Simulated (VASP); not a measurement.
# Shielding tensors and field gradients of RbMgF3, part 3 of 3

What are the shielding tensors of RbMgF3? The cell has space group Pm-3m, a computed entry that need not be the common form of this compound. The start is a computed cell from the Materials Project.

VASP 6.6.1, plane waves and PAW; the level of theory is named at each step.

So far. Step 2 (Ground state): The cell has a gap of 7.07 eV on this mesh and a pressure of -4.4 GPa, which holds the misfit of the given cell and coordinates with this functional, and any error of cutoff, mesh and data sets. Spin-orbit coupling is left out, which can shift or reorder these edges.

## 3. Shielding tensors (continued)

Level of this step: chemical shifts by linear response (GIPAW), LDA; plane waves and PAW (Rb_sv, Mg, F) (VASP).

OUTCAR, selected parts (step 3):

```text
The static configuration has the point symmetry O_h .

 Found     20 irreducible k-points:

   k-points           NKPTS =     20   k-points in BZ     NKDIM =     20   number of bands    NBANDS=     22

   dimension x,y,z NGX =    32 NGY =   32 NGZ =   32
   dimension x,y,z NGXF=    64 NGYF=   64 NGZF=   64

   ENCUT  =  560.0 eV  41.16 Ry    6.42 a.u.   7.83  7.83  7.83*2*pi/ulx,y,z

   NELECT =      32.0000    total number of electrons

  Total       -2.0584400     -2.0584400     -2.0584400      0.0000000      0.0000000      0.0000000
  in kB      -49.3918137    -49.3918137    -49.3918137      0.0000000      0.0000000      0.0000000
  external PRESSURE =     -49.3918137 kB  Pullay stress =       0.0000000 kB

  energy-cutoff  :      560.00
  volume of cell :       66.77
      direct lattice vectors                 reciprocal lattice vectors
     4.056934000  0.000000000  0.000000000     0.246491562  0.000000000  0.000000000
     0.000000000  4.056934000  0.000000000     0.000000000  0.246491562  0.000000000
     0.000000000  0.000000000  4.056934000     0.000000000  0.000000000  0.246491562

 POSITION                                       TOTAL-FORCE (eV/Angst)
 -----------------------------------------------------------------------------------
      0.00000      0.00000      0.00000         0.000000      0.000000      0.000000
      2.02847      2.02847      2.02847         0.000000      0.000000      0.000000
      2.02847      2.02847      0.00000         0.000000      0.000000      0.000000
      2.02847      0.00000      2.02847         0.000000      0.000000      0.000000
      0.00000      2.02847      2.02847         0.000000      0.000000      0.000000
 -----------------------------------------------------------------------------------
    total drift:                                0.000000     -0.000000     -0.000000

 Electric field gradients after diagonalization (V/A^2)
 (convention: |V_zz| > |V_xx| > |V_yy|)
----------------------------------------------------------------------
 ion       V_xx      V_yy      V_zz     asymmetry (V_yy - V_xx)/ V_zz
----------------------------------------------------------------------
   1       0.000     0.000    -0.000       0.090
   2      -0.000     0.000    -0.000      -0.196
   3     -27.797   -27.797    55.593       0.000
   4     -27.797   -27.797    55.593       0.000
   5     -27.797   -27.797    55.593       0.000
----------------------------------------------------------------------

  ORBITAL MAGNETIC SUSCEPTIBILITY, excluding core contribution
 -------------------------------------------------------------
  Approximate magnetic susceptibility, pGv (10^-6 cm^3/mole)
     1        -42.230512          0.000000          0.000000
     2          0.000000        -42.230512          0.000000
     3          0.000000          0.000000        -42.230512
 -------------------------------------------------------------
  Approximate magnetic susceptibility, vGv (10^-6 cm^3/mole)
     1        -41.075035          0.000000         -0.000000
     2          0.000000        -41.075035          0.000000
     3          0.000000          0.000000        -41.075035

  CSA tensor (J. Mason, Solid State Nucl. Magn. Reson. 2, 285 (1993))
  for chemical shielding  (including the isotropic core contribution)

  BDIR labels direction of applied magnetic field (i.e. B0)
  For BDIR==1, B0 along x-axis, etc.
  Induced field listed along cartesian directions for each BDIR
 ------------------------------------------------------------------------------------------
                 EXCLUDING G=0 CONTRIBUTION              INCLUDING G=0 CONTRIBUTION
 ------------------------------------------------------------------------------------------
  ion  BDIR            X           Y           Z                X           Y           Z
          (   iso_shield        span        skew ) (   iso_shield        span        skew )
 ------------------------------------------------------------------------------------------
    1     1    3016.6292      0.0000     -0.0000        3027.2890      0.0000     -0.0000
          2       0.0000   3016.6292      0.0000           0.0000   3027.2890      0.0000
          3       0.0000      0.0000   3016.6292           0.0000      0.0000   3027.2890
          (    3016.6292      0.0000      0.0000 ) (    3027.2890      0.0000      0.0000 )

    2     1     561.5306      0.0000     -0.0000         572.1903      0.0000     -0.0000
          2       0.0000    561.5306      0.0000          -0.0000    572.1903      0.0000
          3      -0.0000      0.0000    561.5306          -0.0000      0.0000    572.1903
          (     561.5306      0.0000      0.0000 ) (     572.1903      0.0000      0.0000 )

    3     1     299.5652      0.0000      0.0000         310.2250      0.0000      0.0000
          2      -0.0000    299.5652      0.0000          -0.0000    310.2250      0.0000
          3       0.0000      0.0000    281.5838           0.0000      0.0000    292.2436
          (     293.5714     17.9814     -1.0000 ) (     304.2312     17.9814     -1.0000 )

    4     1     299.5652     -0.0000      0.0000         310.2250     -0.0000     -0.0000
          2      -0.0000    281.5838     -0.0000          -0.0000    292.2436     -0.0000
          3      -0.0000     -0.0000    299.5652          -0.0000     -0.0000    310.2250
          (     293.5714     17.9814     -1.0000 ) (     304.2312     17.9814     -1.0000 )

    5     1     281.5838     -0.0000     -0.0000         292.2436     -0.0000     -0.0000
          2       0.0000    299.5652     -0.0000          -0.0000    310.2250     -0.0000
          3      -0.0000      0.0000    299.5652          -0.0000      0.0000    310.2250
          (     293.5714     17.9814     -1.0000 ) (     304.2312     17.9814     -1.0000 )
 ------------------------------------------------------------------------------------------

[... 3 parts as in an earlier step ...]

[... 2 further parts left out ...]
```

This step gave:

| Quantity | Value |
| --- | --- |
| Fermi energy | -1.855 eV |
| pressure | -4.939 GPa |
| gap on the k-mesh | 6.993 eV |
| least direct gap on the k-mesh | 7.159 eV |

Valence and core; the G = 0 term is that of a spherical sample. NMR shielding, by row:

```
atom  isotropic shielding (ppm)  span (ppm)  skew  isotropic shielding without the G = 0 term (ppm)
 Rb1                       3027           0     -                                              3017
 Mg2                      572.2           0     -                                             561.5
  F3                      304.2       17.98    -1                                             293.6
  F4                      304.2       17.98    -1                                             293.6
  F5                      304.2       17.98    -1                                             293.6
```

Ordered as |Vzz| ≥ |Vxx| ≥ |Vyy|, the program's way. Electric field gradients, by row:

```
atom  Vxx (V/Å²)  Vyy (V/Å²)  Vzz (V/Å²)  asymmetry
 Rb1           0           0           0          -
 Mg2           0           0           0          -
  F3       -27.8       -27.8       55.59          0
  F4       -27.8       -27.8       55.59          0
  F5       -27.8       -27.8       55.59          0
```

## 4. Outcome

- Rb, isotropic shielding: 3027.3 ppm
- Mg, isotropic shielding: 572.2 ppm
- F, isotropic shielding: 304.2 ppm

At LDA the isotropic shieldings are Rb 3027.3 ppm; Mg 572.2 ppm; F 304.2 ppm. The widest tensor is that of F3, with a span (largest less smallest principal value) of 18.0 ppm. The largest field gradient is Vzz = 55.6 V/Å² at F3. Shifts were not obtained, since a shift is the shielding of a reference compound, computed alike, less these values. The G = 0 term is the part set by the sample's shape, taken here for a sphere. Spin-orbit effects on the shifts of and near heavy atoms are left out. No finer mesh was run, so convergence in it isn't shown. VASP's guide advises NLSPLINE for shieldings, which this input doesn't set; the effect wasn't tested. The cell has space group Pm-3m, a computed entry that need not be the common form of this compound. The given cell is kept, although it stands at -4.9 GPa at LDA and ENCUT = 560 eV, which holds the mismatch of the given cell with this functional, any error of the entry itself and any basis-set error.

Measured cost of the runs behind these results (VASP, LDA, RbMgF3, 5 atoms), all on 2 MPI ranks of AMD EPYC 7R43 (Zen 3), shared host:

| run | k-mesh | cutoff | wall time |
| --- | --- | --- | --- |
| SCF | 5×5×5 | 520 eV | 12 s |
| NMR shieldings and field gradients | 6×6×6 | 560 eV | 10 min |

[Lines on the potential files, build, host, timing and source positions are cut from VASP's logs without a mark.]

[Logs are printed without paths, hosts, clocks, repeated set-up lines and the standing remarks that a program may print on its own settings, such as how far it seeks lower states.]

[Hosts, paths, dates, database ids (printed as entryN), source tags and the programs' standing remarks are cut or masked in the printed files.]
